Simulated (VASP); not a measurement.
# La12Sb4O11 (a cell with a defect) in VASP: notebook, part 2 of 2

VASP 6.6.1. Earlier steps stand in the parts before.

### 3 Single point, r2SCAN

POSCAR reads:

```
La12Sb4O11
1.0
    0.0000000000     -8.2470808700      0.0000000000
   -6.9476323700     -2.0617702200      0.0027968600
   -1.0170352400     -2.0617702200    -10.8609003700
La Sb O
12 4 11
Direct
    0.1825388510      0.2742165345      0.9483912562
    0.3028610313      0.7360358869      0.0633657953
    0.1826140106      0.8606865217      0.4011851754
    0.3111598903      0.1553013987      0.5989035103
    0.4167465872      0.6173617450      0.6940866243
    0.0891332352      0.3989233527      0.2899055903
    0.7110813672      0.2712317327      0.9507916697
    0.8087910766      0.7011021138      0.0508165866
    0.6895746250      0.8606218872      0.3913281491
    0.8081671275      0.1436819889      0.6050010252
    0.9128347678      0.6035947901      0.7067752128
    0.5816790485      0.4021463688      0.2921578911
    0.4369455693      0.0669235135      0.1864488308
    0.0685425218      0.9245552238      0.8164861613
    0.9411703387      0.0652482622      0.1755632982
    0.5546151371      0.9414313527      0.8245516252
    0.1398627731      0.5206314411      0.0698816956
    0.2780812455      0.5786368046      0.3022748809
    0.2237903561      0.4338221342      0.6999229420
    0.4203232199      0.8050963583      0.5140033102
    0.0785098179      0.1977419821      0.4857751086
    0.9064517598      0.4587214214      0.9131298181
    0.5889471775      0.5278202550      0.0782351564
    0.7846349122      0.5776207979      0.2864276827
    0.7080053582      0.4239133103      0.7163745510
    0.9094083916      0.8176290843      0.5149051739
    0.5853084591      0.1914138302      0.4853588725
```

INCAR.step1 reads:

```
SYSTEM = La12Sb4O11
PREC = Accurate
ENCUT = 520
ISMEAR = -1
SIGMA = 0.01
LREAL = Auto
LASPH = .TRUE.
NELM = 80
NELECT = 216.0
NBANDS = 128
GGA = PE
ALGO = Normal
EDIFF = 1E-4
LWAVE = .TRUE.
LCHARG = .FALSE.
```

INCAR.step2 reads:

```
SYSTEM = La12Sb4O11
PREC = Accurate
ENCUT = 520
EDIFF = 1E-7
ISMEAR = -1
SIGMA = 0.01
LREAL = Auto
LASPH = .TRUE.
NELM = 80
ALGO = Normal
ISIF = 2
LWAVE = .FALSE.
LCHARG = .FALSE.
METAGGA = R2SCAN
LMIXTAU = .TRUE.
NELECT = 216.0
NBANDS = 128
ISTART = 1
```

KPOINTS reads:

```
Automatic mesh
0
G
  1 1 1
  0 0 0
```

Potentials or basis: VASP PAW PBE potentials, release 64 (La, Sb, O).

Launch:

```bash
$ cat potpaw_PBE.64/La/POTCAR potpaw_PBE.64/Sb/POTCAR potpaw_PBE.64/O/POTCAR > POTCAR
$ cp INCAR.step1 INCAR
$ mpirun -np 1 vasp_gam > vasp.out
$ cp INCAR.step2 INCAR
$ mpirun -np 1 vasp_gam > vasp.out
```

OUTCAR:

```text
SYSTEM = La12Sb4O11
   PREC = Accurate
   ENCUT = 520
   EDIFF = 1E-7
   ISMEAR = -1
   LREAL = Auto
   LASPH = .TRUE.
   NELM = 80
   ISIF = 2
   METAGGA = R2SCAN
   NELECT = 216.0
   ISTART = 1

 ion  position               nearest neighbor table
   1  0.183  0.274  0.948-  17 2.30  22 2.36  15 3.38  16 3.50  14 3.52  13 3.58
   2  0.303  0.736  0.063-  17 2.32  23 2.43  18 2.73  15 3.40  13 3.44  16 3.49  14 3.54
   3  0.183  0.861  0.401-  18 2.32  20 2.43  26 2.45  21 2.60  13 3.35  15 3.40
   4  0.311  0.155  0.599-  19 2.31  21 2.41  27 2.44  20 2.68  14 3.41  16 3.42
   5  0.417  0.617  0.694-  20 2.26  19 2.33  25 2.45  14 3.29  16 3.46
   6  0.089  0.399  0.290-  18 2.33  21 2.44  17 2.48  24 2.48  13 3.31  15 3.47
   7  0.711  0.271  0.951-  22 2.34  23 2.37  25 2.68  15 3.34  14 3.53  16 3.56  13 3.57
   8  0.809  0.701  0.051-  22 2.36  23 2.44  24 2.63  17 2.70  16 3.52  14 3.56  15 3.65  13 3.67

   9  0.690  0.861  0.391-  24 2.37  26 2.40  20 2.49  27 2.60  13 3.28  15 3.34
  10  0.808  0.144  0.605-  27 2.38  25 2.39  21 2.48  26 2.55  16 3.36  14 3.40
  11  0.913  0.604  0.707-  22 2.38  25 2.39  26 2.45  19 2.50  14 3.41  16 3.43
  12  0.582  0.402  0.292-  24 2.36  23 2.42  27 2.45  18 2.46  13 3.42  15 3.43
  13  0.437  0.067  0.186-   9 3.28   6 3.31   3 3.35  12 3.42   2 3.44   7 3.57   1 3.58   8 3.67
[... 5 lines left out ...]
  16  0.555  0.941  0.825-  10 3.36   4 3.42  11 3.43   5 3.46   2 3.49   1 3.50   8 3.52   7 3.56

  17  0.140  0.521  0.070-   1 2.30   2 2.32   6 2.48   8 2.70
  18  0.278  0.579  0.302-   3 2.32   6 2.33  12 2.46   2 2.73
  19  0.224  0.434  0.700-   4 2.31   5 2.33  11 2.50
  20  0.420  0.805  0.514-   5 2.26   3 2.43   9 2.49   4 2.68
  21  0.079  0.198  0.486-   4 2.41   6 2.44  10 2.48   3 2.60
  22  0.906  0.459  0.913-   7 2.34   8 2.36   1 2.36  11 2.38
  23  0.589  0.528  0.078-   7 2.37  12 2.42   2 2.43   8 2.44
  24  0.785  0.578  0.286-  12 2.36   9 2.37   6 2.48   8 2.63
  25  0.708  0.424  0.716-  10 2.39  11 2.39   5 2.45   7 2.68
  26  0.909  0.818  0.515-   9 2.40   3 2.45  11 2.45  10 2.55
  27  0.585  0.191  0.485-  10 2.38   4 2.44  12 2.45   9 2.60

  Warning from LATTYP: Got some problem with cell dimensions!
  Tried to take original basis but could not verify dimensions!
  LATTYP: Found a triclinic cell.
 ALAT       =     7.2471028564
 B/A-ratio  =     2.3424362681
 C/A-ratio  =     4.3578182318
[... 191 lines left out ...]
   LEPSILON=     F    determine dielectric tensor
   LRPA    =     F    only Hartree local field effects (RPA)
 non-spin polarized calculation
  energy-cutoff  :      520.00
  volume of cell :      622.33
 maximum number of plane-waves:      8395
 NGX is ok and might be reduce to    64
   NGX = 31   NGY = 27   NGZ = 41

 number of electron     215.9999983 magnetization

 Free energy of the ion-electron system (eV)
  ---------------------------------------------------
  ext. energy  EPLUGINS =         0.00000000
  ---------------------------------------------------
  free energy    TOTEN  =      -620.09608234 eV

  energy without entropy =     -620.09608234  energy(sigma->0) =     -620.09608234

 E-fermi :   7.7068     XC(G=0): -10.1691

 val. band max:        7.4819688598   @ k =   0.0000   0.0000   0.0000
 cond. band min:       7.9332813126   @ k =   0.0000   0.0000   0.0000
 fundamental gap:      0.4513124528
 Fermi energy:         7.7067706162

 k-point     1 :       0.0000    0.0000    0.0000
  band No.  band energies     occupation
      1     -26.3505      2.00000
      2     -26.2713      2.00000
      3     -26.2615      2.00000
      4     -26.2431      2.00000
      5     -26.2297      2.00000
      6     -26.1253      2.00000
[... 112 lines left out ...]
    119       9.4916      0.00000
    120       9.5608      0.00000
 [bands above 120 left out]

------------------------ aborting loop because EDIFF is reached ----------------------------------------

  FORCE on cell =-STRESS in cart. coord.  units (eV):
  Direction    XX          YY          ZZ          XY          YZ          ZX
  --------------------------------------------------------------------------------------
  -------------------------------------------------------------------------------------
  Total      -22.2754975    -17.5913979    -27.5094909     -0.1900783      1.6172086      0.2671916
  in kB      -57.3480574    -45.2888873    -70.8229237     -0.4893549      4.1634881      0.6878822
  external PRESSURE =     -57.8199561 kB  Pullay stress =       0.0000000 kB

 VOLUME and BASIS-vectors are now :
 -----------------------------------------------------------------------------
  energy-cutoff  :      520.00
  volume of cell :      622.33
      direct lattice vectors                 reciprocal lattice vectors
     0.000000000 -8.247080870  0.000000000     0.035991391 -0.121255025  0.019648048
    -6.947632370 -2.061770220  0.002796860    -0.143928500  0.000000000  0.013477737
    -1.017035240 -2.061770220-10.860900370    -0.000037064  0.000000000 -0.092069927

 POSITION                                       TOTAL-FORCE (eV/Angst)
 -----------------------------------------------------------------------------------
     -2.86970     -4.02615    -10.29962        -0.063333     -0.027775     -0.072462
     -5.17815     -4.14590     -0.68615         0.052799      0.059402     -0.006638
     -6.38775     -4.10772     -4.35483        -0.043215     -0.006214      0.001812
     -1.68808     -4.12116     -6.50420        -0.003351     -0.017571     -0.012583
     -4.99511     -6.14085     -7.53668         0.026150     -0.052060      0.061527
     -3.06642     -2.15530     -3.14752        -0.035706      0.011774     -0.021886
[... 19 lines left out ...]
     -6.20426    -10.24734     -5.59005         0.011082     -0.012928      0.012976
     -1.82350     -6.22244     -5.27090        -0.016744     -0.005595      0.015611
 -----------------------------------------------------------------------------------
    total drift:                                0.009621     -0.007255     -0.005233

  FREE ENERGIE OF THE ION-ELECTRON SYSTEM (eV)
  ---------------------------------------------------
  free  energy   TOTEN  =      -620.0960823433 eV

  energy  without entropy=     -620.0960823432  energy(sigma->0) =     -620.09608234
```

OUTCAR.step1:

```text
SYSTEM = La12Sb4O11
   PREC = Accurate
   ENCUT = 520
   ISMEAR = -1
   LREAL = Auto
   LASPH = .TRUE.
   NELM = 80
[... 411 lines left out ...]
     -3.06642     -2.15530     -3.14752        -0.003388     -0.009103     -0.021660
[... 19 lines left out ...]
     -6.20426    -10.24734     -5.59005         0.014549      0.000649     -0.002720
     -1.82350     -6.22244     -5.27090        -0.014163     -0.015295      0.027118
 -----------------------------------------------------------------------------------
    total drift:                               -0.005336     -0.012612      0.007023

  FREE ENERGIE OF THE ION-ELECTRON SYSTEM (eV)
  ---------------------------------------------------
  free  energy   TOTEN  =      -217.0679753399 eV

  energy  without entropy=     -217.0679751108  energy(sigma->0) =     -217.06797523
```

Wall time 24 min (1 thread of Intel Xeon 6975P-C (Granite Rapids), shared host); peak memory 0.77 GiB.

What came out:

- Free energy: -620.0961 eV
- Largest force: 0.331 eV/Å

Forces on the atoms (eV/Å):
```
La  -0.063 -0.028 -0.072
La   0.053  0.059 -0.007
La  -0.043 -0.006  0.002
La  -0.003 -0.018 -0.013
La   0.026 -0.052  0.062
La  -0.036  0.012 -0.022
La   0.015 -0.057  0.004
La   0.080 -0.017  0.021
La  -0.009 -0.016  0.010
La   0.012 -0.002  0.014
La   0.019 -0.018 -0.001
La  -0.011  0.004  0.021
Sb  -0.018  0.009  0.038
Sb   0.048 -0.043 -0.022
Sb  -0.006 -0.006  0.004
Sb  -0.017  0.005  0.008
O   -0.076  0.239 -0.217
O   -0.029  0.001  0.028
O   -0.010 -0.039  0.021
O   -0.006 -0.012  0.043
O    0.013 -0.012 -0.022
O    0.032 -0.003  0.014
O    0.027  0.018  0.037
O   -0.007  0.031 -0.017
O    0.015 -0.028  0.037
O    0.011 -0.013  0.013
O   -0.017 -0.006  0.016
```

Levels at points of the mesh, in eV from the Fermi level:
```csv
k point,band 104,band 105,band 106,band 107,band 108,band 109,band 110,band 111,band 112,band 113
"(0.00, 0.00, 0.00)",-1.40,-1.14,-1.04,-0.27,-0.22,0.23,1.23,1.27,1.31,1.40
```

Caveat: the k points lie up to 0.91 Å⁻¹ apart; the cell carries a net charge on a neutralising background, which shifts energy and pressure; the cell is charged against a uniform background, so pressure and absolute levels hang on convention; the PAW data sets were made with another functional, which shifts forces and pressure a little; spin-orbit coupling is left out, which moves the levels of the heavy elements.
